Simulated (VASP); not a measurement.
Here is a VASP 6.6.1 calculation.

INCAR

```
PREC = Accurate
ENCUT = 520
EDIFF = 1E-7
ISMEAR = -1
SIGMA = 0.05
LREAL = False
LASPH = True
NELM = 100
ALGO = Normal
ISIF = 2
LWAVE = False
LCHARG = False
ISPIN = 2
MAGMOM = 3 0
LORBIT = 11
LMAXMIX = 6
GGA = PE
NBANDS = 20
```

The input KPOINTS:

```
regular mesh
0
Gamma
  9 9 9
```

File POSCAR:

```
NdN
1.0
    0.0000000000      2.5660000000      2.5660000000
    2.5660000000      0.0000000000      2.5660000000
    2.5660000000      2.5660000000      0.0000000000
Nd N
1 1
Direct
    0.5076130000      0.5013570000      0.4927390000
    0.0019640000     -0.0046100000     -0.0167100000
```

Potentials or basis: VASP PAW PBE potentials, release 64 (Nd, N).

Command:

```bash
$ cat potpaw_PBE.64/Nd/POTCAR potpaw_PBE.64/N/POTCAR > POTCAR
$ mpirun -np 1 vasp_std > vasp.out
```

Question: Predict the pressure.

Answer: -2.3 GPa.

Question: Estimate the net moment.

Answer: 2.99 μB per cell.

Forces in eV/Å, atoms in the order of the input:
```
Nd  -0.020 -0.020 -0.015
N    0.020  0.020  0.015
```

Caveat: the magnetic or orbital state may not be the lowest. The state reached can hang on the start; a lower one may exist.

Timing: the PBE single point behind this (2 atoms in its input) took 10 min of wall time on one MPI rank of AMD EPYC 9R45 (Zen 5). The host was shared, so the time is rough.
